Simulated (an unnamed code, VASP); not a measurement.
# SiC (Moissanite 3C): VASP beside the unnamed code, part 2 of 2

One calculation is typed for both programs; each brings its own data sets. How far apart do they land? The cell is taken from a series of runs on this material, whose earlier steps may have relaxed, scaled, displaced or heated it; both programs get it as it stands.

VASP 6.6.1 and the unnamed code.

So far: The structure; VASP: zone-centre phonons, PBE.

## (3) the unnamed code: zone-centre phonons, PBE

Level of this step: the unnamed code beside VASP: Kohn-Sham DFT, plane waves, PBE (unnamed code).

The unnamed code runs on its PAW soft_1 files.

The same cell, functional and mesh now go to the unnamed code, which takes its cutoff from its data sets.

The input, input.yaml:

```yaml
crystal:
  lattice:
    - [0.0, 2.1898563757, 2.1898563757]
    - [2.1898563757, 0.0, 2.1898563757]
    - [2.1898563757, 2.1898563757, 0.0]
  atoms:
    - { symbol: C, position: [0.75, 0.75, 0.75] }
    - { symbol: Si, position: [0.0, 0.0, 0.0] }
kpoints:
  mp_grid: { grid: [12, 12, 12] }
hamiltonian:
  xc: pbe
  pseudopotentials: { kind: paw, paw: { folder: soft_1 } }
scf:
  occupations: { method: fixed }
output:
  eigenvalues: true
phonons:
  method: dfpt
  dielectric: true
  rigid_motions: translations
  raman: true
```

On the command line:

```console
> dft run input.yaml --threads 4 --pin off --max-ram 10240MiB --backend cpu --events-out ev --progress --plain --runs-dir out
```

Numbers of over 12 decimals in the logs are rounded to 6 here.

The program printed:

```text
Engine: dft, x86_64-unknown-linux-gnu
Pseudopotentials: kind: paw
Pseudopotential: C, paw, valence charge 4, recommended cutoff 420 eV (normal), soft_1/C.paw
Pseudopotential: Si, paw, valence charge 4, recommended cutoff 420 eV (normal), soft_1/Si.paw
Functional definition: PBE
  parameter kappa = 0.804
  parameter beta = 0.066725
  exchange = pbe_x(kappa = kappa, mu = beta*pi^2/3)
  correlation = pbe_c(beta = beta)
Crystal: 2 atoms, lattice volume = 21.003 Å³
Basis set: ecut = 420 eV, 411 PW (Γ), exchange–correlation on 48×48×48 points (8 copies of the dense FFT grid, shifted against one another)
Bands: 8, of which v1, the nominal top of the filled ones, is band 4 counted from 1 (3 counted from 0)
Symmetry: 24 space group operations
k-points: 280 of 1728 (irreducible under 4 space group operations, time reversal used)
Non-local potential: C, projectors of the file, l = 0: 2, l = 1: 2, l = 2: 1
Non-local potential: Si, projectors of the file, l = 0: 2, l = 1: 2, l = 2: 1
PAW form: soft (Blöchl's): semilocal exchange-correlation on the pseudo side does not see the compensation charge
PAW one-centre angular grid: C, 110 points (default); XC on 64 Gauss nodes
PAW one-centre angular grid: Si, 110 points (default); XC on 64 Gauss nodes
Initial density: superposition of atomic densities (chi_scale 0.1, normalization cell, long waves kept (reshape's long-wave potential 0.00 eV rms))
Initial wavefunctions: pseudopotential atomic-orbital guess
Functional: x = pbe(κ = 0.804, μ = 0.219515), c = pbe(β = 0.066725)
SCF iter   1: F=—  HF=-888.619143 eV  |F-HF|=—  |Δ(HF+E_count)|=         —  Δρ=1.35e-1  dr2=4.75e0  ethr=3.10e-3  ⟨swp⟩=4.5  Hψ=15544  notcnv=0  defer=259
preconditioner: auto → none  [insulator: Δε(μ)=3.251 eV  Ē_g=14.588 eV  n_scr=0 (ndim 8)  ℏωp=22.9 eV  f_vac=0.000  ε∞_Penn≈3.5]
SCF iter   2: F=—  HF=-887.245321 eV  |F-HF|=—  |Δ(HF+E_count)|=    1.37e0  Δρ=4.98e-2  dr2=3.32e-1  ethr=3.10e-3  ⟨swp⟩=3.0  Hψ=7179  notcnv=0  defer=529
SCF iter   3: F=—  HF=-887.164899 eV  |F-HF|=—  |Δ(HF+E_count)|=   8.04e-2  Δρ=1.97e-2  dr2=4.27e-2  ethr=3.10e-3  ⟨swp⟩=2.3  Hψ=4080  notcnv=0  defer=531
SCF iter   4: F=—  HF=-887.162816 eV  |F-HF|=—  |Δ(HF+E_count)|=   2.08e-3  Δρ=1.34e-3  dr2=2.55e-4  ethr=5.34e-4  ⟨swp⟩=2.0  Hψ=2814  notcnv=0  defer=546
SCF iter   5: F=—  HF=-887.162939 eV  |F-HF|=—  |Δ(HF+E_count)|=   1.23e-4  Δρ=2.29e-4  dr2=3.66e-6  ethr=3.18e-6  ⟨swp⟩=2.4  Hψ=3858  notcnv=0  defer=546
SCF iter   6: F=—  HF=-887.162946 eV  |F-HF|=—  |Δ(HF+E_count)|=   6.91e-6  Δρ=6.20e-5  dr2=4.03e-7  ethr=4.58e-8  ⟨swp⟩=2.0  Hψ=3360  notcnv=0  defer=34
SCF iter   7: F=—  HF=-887.162946 eV  |F-HF|=—  |Δ(HF+E_count)|=   2.12e-7  Δρ=8.45e-6  dr2=7.50e-9  ethr=5.04e-9  ⟨swp⟩=2.0  Hψ=3169  notcnv=0
SCF iter   8: F=-887.162946 eV  HF=-887.162946 eV  |F-HF|=1.14e-12  |Δ(HF+E_count)|=   1.03e-9  Δρ=5.43e-7  dr2=3.22e-11  ethr=1.25e-12  ⟨swp⟩=6.5  Hψ=16373  notcnv=0
SCF 1 converged in 8 iterations: F = -887.162946 eV  dr2 = 3.22e-11
  greatest PAW one-centre occupation: 0.645 electrons in one spin orbital (limit 2), on the C atom at site 0 (counted from 0), in its partial waves of l = 0
NSCF: frozen V_eff on 1 k-points
DFPT response loops at Γ: preconditioner auto → none (the input reference at scf.mixing.eps_inf says where Resta's filter doesn't serve); β = 0.50; Broyden in place of MSR1
── the response to a field inside a basis, on 14×14×14 k-points: an SCF that follows is theirs, and a resumed run solves both again ──
Bands: 5, of which v1, the nominal top of the filled ones, is band 4 counted from 1 (3 counted from 0)
k-points: 280 of 2744 (irreducible under 6 space group operations, time reversal used)
Initial density: handed on by an earlier stage of this run
Initial wavefunctions: pseudopotential atomic-orbital guess (no wavefunctions were taken with the density)
Eigensolver: Dense (280 Hₖ)
SCF iter   1: F=—  HF=-887.163331 eV  |F-HF|=—  |Δ(HF+E_count)|=         —  Δρ=1.78e-4  dr2=8.97e-7  ethr=1.00e-1
preconditioner: auto → none  [insulator: Δε(μ)=1.491 eV  Ē_g=10.609 eV  n_scr=0 (ndim 8)  ℏωp=22.9 eV  f_vac=0.000  ε∞_Penn≈5.7]
SCF iter   2: F=—  HF=-887.163333 eV  |F-HF|=—  |Δ(HF+E_count)|=   2.14e-6  Δρ=9.04e-5  dr2=2.40e-7  ethr=1.12e-8
SCF iter   3: F=—  HF=-887.163334 eV  |F-HF|=—  |Δ(HF+E_count)|=   7.86e-7  Δρ=1.91e-5  dr2=6.17e-8  ethr=3.00e-9
SCF iter   4: F=—  HF=-887.163334 eV  |F-HF|=—  |Δ(HF+E_count)|=   7.88e-9  Δρ=1.38e-6  dr2=1.34e-10  ethr=7.71e-10
SCF iter   5: F=-887.163334 eV  HF=-887.163334 eV  |F-HF|=1.59e-12  |Δ(HF+E_count)|=  1.16e-10  Δρ=1.06e-7  dr2=7.78e-13  ethr=1.68e-12
SCF 1 converged in 5 iterations: F = -887.163334 eV  dr2 = 7.78e-13
  greatest PAW one-centre occupation: 0.646 electrons in one spin orbital (limit 2), on the C atom at site 0 (counted from 0), in its partial waves of l = 0
DFPT response loops at Γ: mixed as the last ones told, above
DFPT response loops at Γ: mixed as the last ones told, above
SCF converged after 8 iterations
Free energy (F): -887.162946 eV
Harris-Foulkes:  -887.162946 eV  (|F-HF|=1.14e-12)
Internal energy: -887.162946 eV  (E = F + TS)
E sigma→0 (E₀):  -887.162946 eV
Fermi energy:    9.294493 eV
--- Per-component energies (eV) ---
  E_band       = 27.496578
  E_kinetic    = 132.562047
  E_local      = -96.367526  (includes V_loc(G=0)·N_el)
  E_nonlocal   = 45.009434
  E_hartree    = 31.977372
  E_xc         = -105.399896
  E_vxc        = -108.346381  (∫ρ·V_xc dr)
  E_paw        = -611.572485  (= ΣΔE_a)
  E_vpaw       = -9.315793  (= ΣTr[D̂ρ^β])
  E_aug_tail   = 0.000052  (compensation charges beyond the density's cutoff)
  E_ewald      = -283.371943
  E_smearing   = -0.000000  (= −TS)
  E_closure    = 0.000000  (closes the sum)
  Σ components = -887.162946   (vs F -887.162946, Δ=0.00e0)
--- Band table (eV; the first three rows and the last of 280) ---
  k-point 0: bands = ["-5.9965", "9.2945", "9.2945", "9.2945", "15.3263", "16.4980", "16.4980", "16.4980"]
  k-point 1: bands = ["-5.8623", "8.5680", "9.1997", "9.1997", "15.5846", "16.6348", "16.6717", "16.6717"]
  k-point 2: bands = ["-5.4639", "6.9325", "8.9651", "8.9651", "15.4889", "17.0126", "17.0126", "17.4949"]
  k-point 279: bands = ["-0.8249", "2.2894", "4.3718", "4.6625", "14.4815", "18.5850", "18.6046", "18.9994"]
--- Phonons (Γ-DFPT): 2 representative perturbations + reference, on 280 of 1728 k-points (Σ response iterations 6) ---
  k mesh reduced under 4 symmetry operations, with k and −k counted as one. Each operation leaves every solved perturbation unchanged. A smaller set is not considered because the run solves the response to a homogeneous field
  ASR residual: 2.628e-4 → 0.000e0 eV/Å²; symmetrization residual: 3.096e-7 eV/Å²
  ASR residual per site (eV/Å²): 2.63e-4 1.47e-4
  Γ frequencies (cm⁻¹): 0.00 0.00 0.00 774.91 774.91 774.91
  ε∞ (high-frequency dielectric tensor):
        7.001125     0.000000    -0.000000
        0.000000     7.001125     0.000000
       -0.000000     0.000000     7.001125
  ε⁰ (static dielectric tensor: ions relaxed, cell fixed):
       10.388337    -0.000000    -0.000000
       -0.000000    10.388337    -0.000000
       -0.000000    -0.000000    10.388337
  ε⁰ − ε∞ (ionic part):
        3.387212    -0.000000    -0.000000
       -0.000000     3.387212    -0.000000
       -0.000000    -0.000000     3.387212
  softest optical mode at Γ: 774.91 cm⁻¹; the repairs (sum rule, projections) moved no ω² at Γ by more than (2.45 cm⁻¹)²
  Born effective charges Z* (e; rows j = field, columns β = displacement):
    site 0:
        -2.70257    0.00000    0.00000
         0.00000   -2.70257   -0.00000
         0.00000   -0.00000   -2.70257
    site 1:
         2.70257   -0.00000   -0.00000
        -0.00000    2.70257    0.00000
        -0.00000    0.00000    2.70257
  Z* charge neutrality: 2.292e-4 e pre-enforcement
  solved inside a basis spanned on kpoints, on 14×14×14 k-points: ε∞ is read to err by 1.9e-2, Z* by 8.9e-3 e (field_mesh: kpoints solves on kpoints); Z* is corrected for what the basis lacks
  Raman tensors (in the event stream and the table raman_tensors.tsv): an entry may err by 5.9e-4 Å², one of the second-order susceptibility by 6.5e-3 pm/V (basis, points and sum rule); their sum over the sites missed zero by 9.116e-6 Å² ahead of its enforcement
  optical modes at Γ without the LO–TO term, one row a degenerate level:
      ω (cm⁻¹)  modes    IR ((D/Å)²/amu)  static Raman (Å⁴/amu)  depolarisation
        774.91      3            60.0877                36.6498           0.750
  optical modes at Γ + LO–TO along q̂ = [1.0000, 0.0000, 0.0000]:
      ω (cm⁻¹)  modes    IR ((D/Å)²/amu)  static Raman (Å⁴/amu)  depolarisation
        774.91      2            40.0584                24.4332           0.750
        943.93      1            20.0292                60.7041           0.750
  optical modes at Γ + LO–TO along q̂ = [0.0000, 1.0000, 0.0000]:
      ω (cm⁻¹)  modes    IR ((D/Å)²/amu)  static Raman (Å⁴/amu)  depolarisation
        774.91      2            40.0584                24.4332           0.750
        943.93      1            20.0292                60.7041           0.750
  optical modes at Γ + LO–TO along q̂ = [0.0000, 0.0000, 1.0000]:
      ω (cm⁻¹)  modes    IR ((D/Å)²/amu)  static Raman (Å⁴/amu)  depolarisation
        774.91      2            40.0584                24.4332           0.750
        943.93      1            20.0292                60.7041           0.750
```

Run time: 29 s. Hardware: 4 threads of Intel Xeon at 2.60GHz (Ice Lake), shared host; peak memory 0.95 GiB.

## (4) Comparison

Known differences besides the potentials themselves: fixed occupations in the unnamed code, narrow Gaussian smearing in VASP; VASP's response is taken on the typed mesh, the unnamed code refines its own for the field response alone; the cutoff is 420 eV in the unnamed code and 600 eV in VASP. Total energies have different zeros and are not compared.

Both answers:

```tsv
quantity	unnamed code	VASP	difference
ε∞ xx	7.00	7.01	-0.15 %
ε∞ yy	7.00	7.01	-0.15 %
ε∞ zz	7.00	7.01	-0.15 %
Born charge of C1 (mean of the diagonal) (e)	-2.70	-2.68	-0.02
Born charge of Si2 (mean of the diagonal) (e)	2.70	2.68	+0.02
optical mode 1 to 3 (cm⁻¹)	774.9	774.7	+0.03 %
```

Modes are paired by rising frequency, not by their patterns, so a pair may set unlike modes beside each other; they are those without the splitting of longitudinal modes.

## (5) Summary of results

```yaml
r_m_s_difference_of_the_optical_zone_centre_modes_each_program_s_sorted_by_frequency_zone_centre_phonons_pbe: 0.19 cm⁻¹
```

What this shows: The r.m.s. difference of the optical zone-centre modes, each program's sorted by frequency is 0.19 cm⁻¹ (zone-centre phonons, PBE). Such differences can come from data sets, numerical settings and the points named under the comparisons, not from the functional's error against experiment.

[Lines on the potential files, build, host, timing and source positions are cut from VASP's logs without a mark.]

[Logs are printed without paths, hosts, clocks, repeated set-up lines and the standing remarks that a program may print on its own settings, such as how far it seeks lower states.]

[Hosts, paths, dates, database ids (printed as entryN), source tags and the programs' standing remarks are cut or masked in the printed files.]

[VASP runs that did not converge can be left out without a line of their own.]
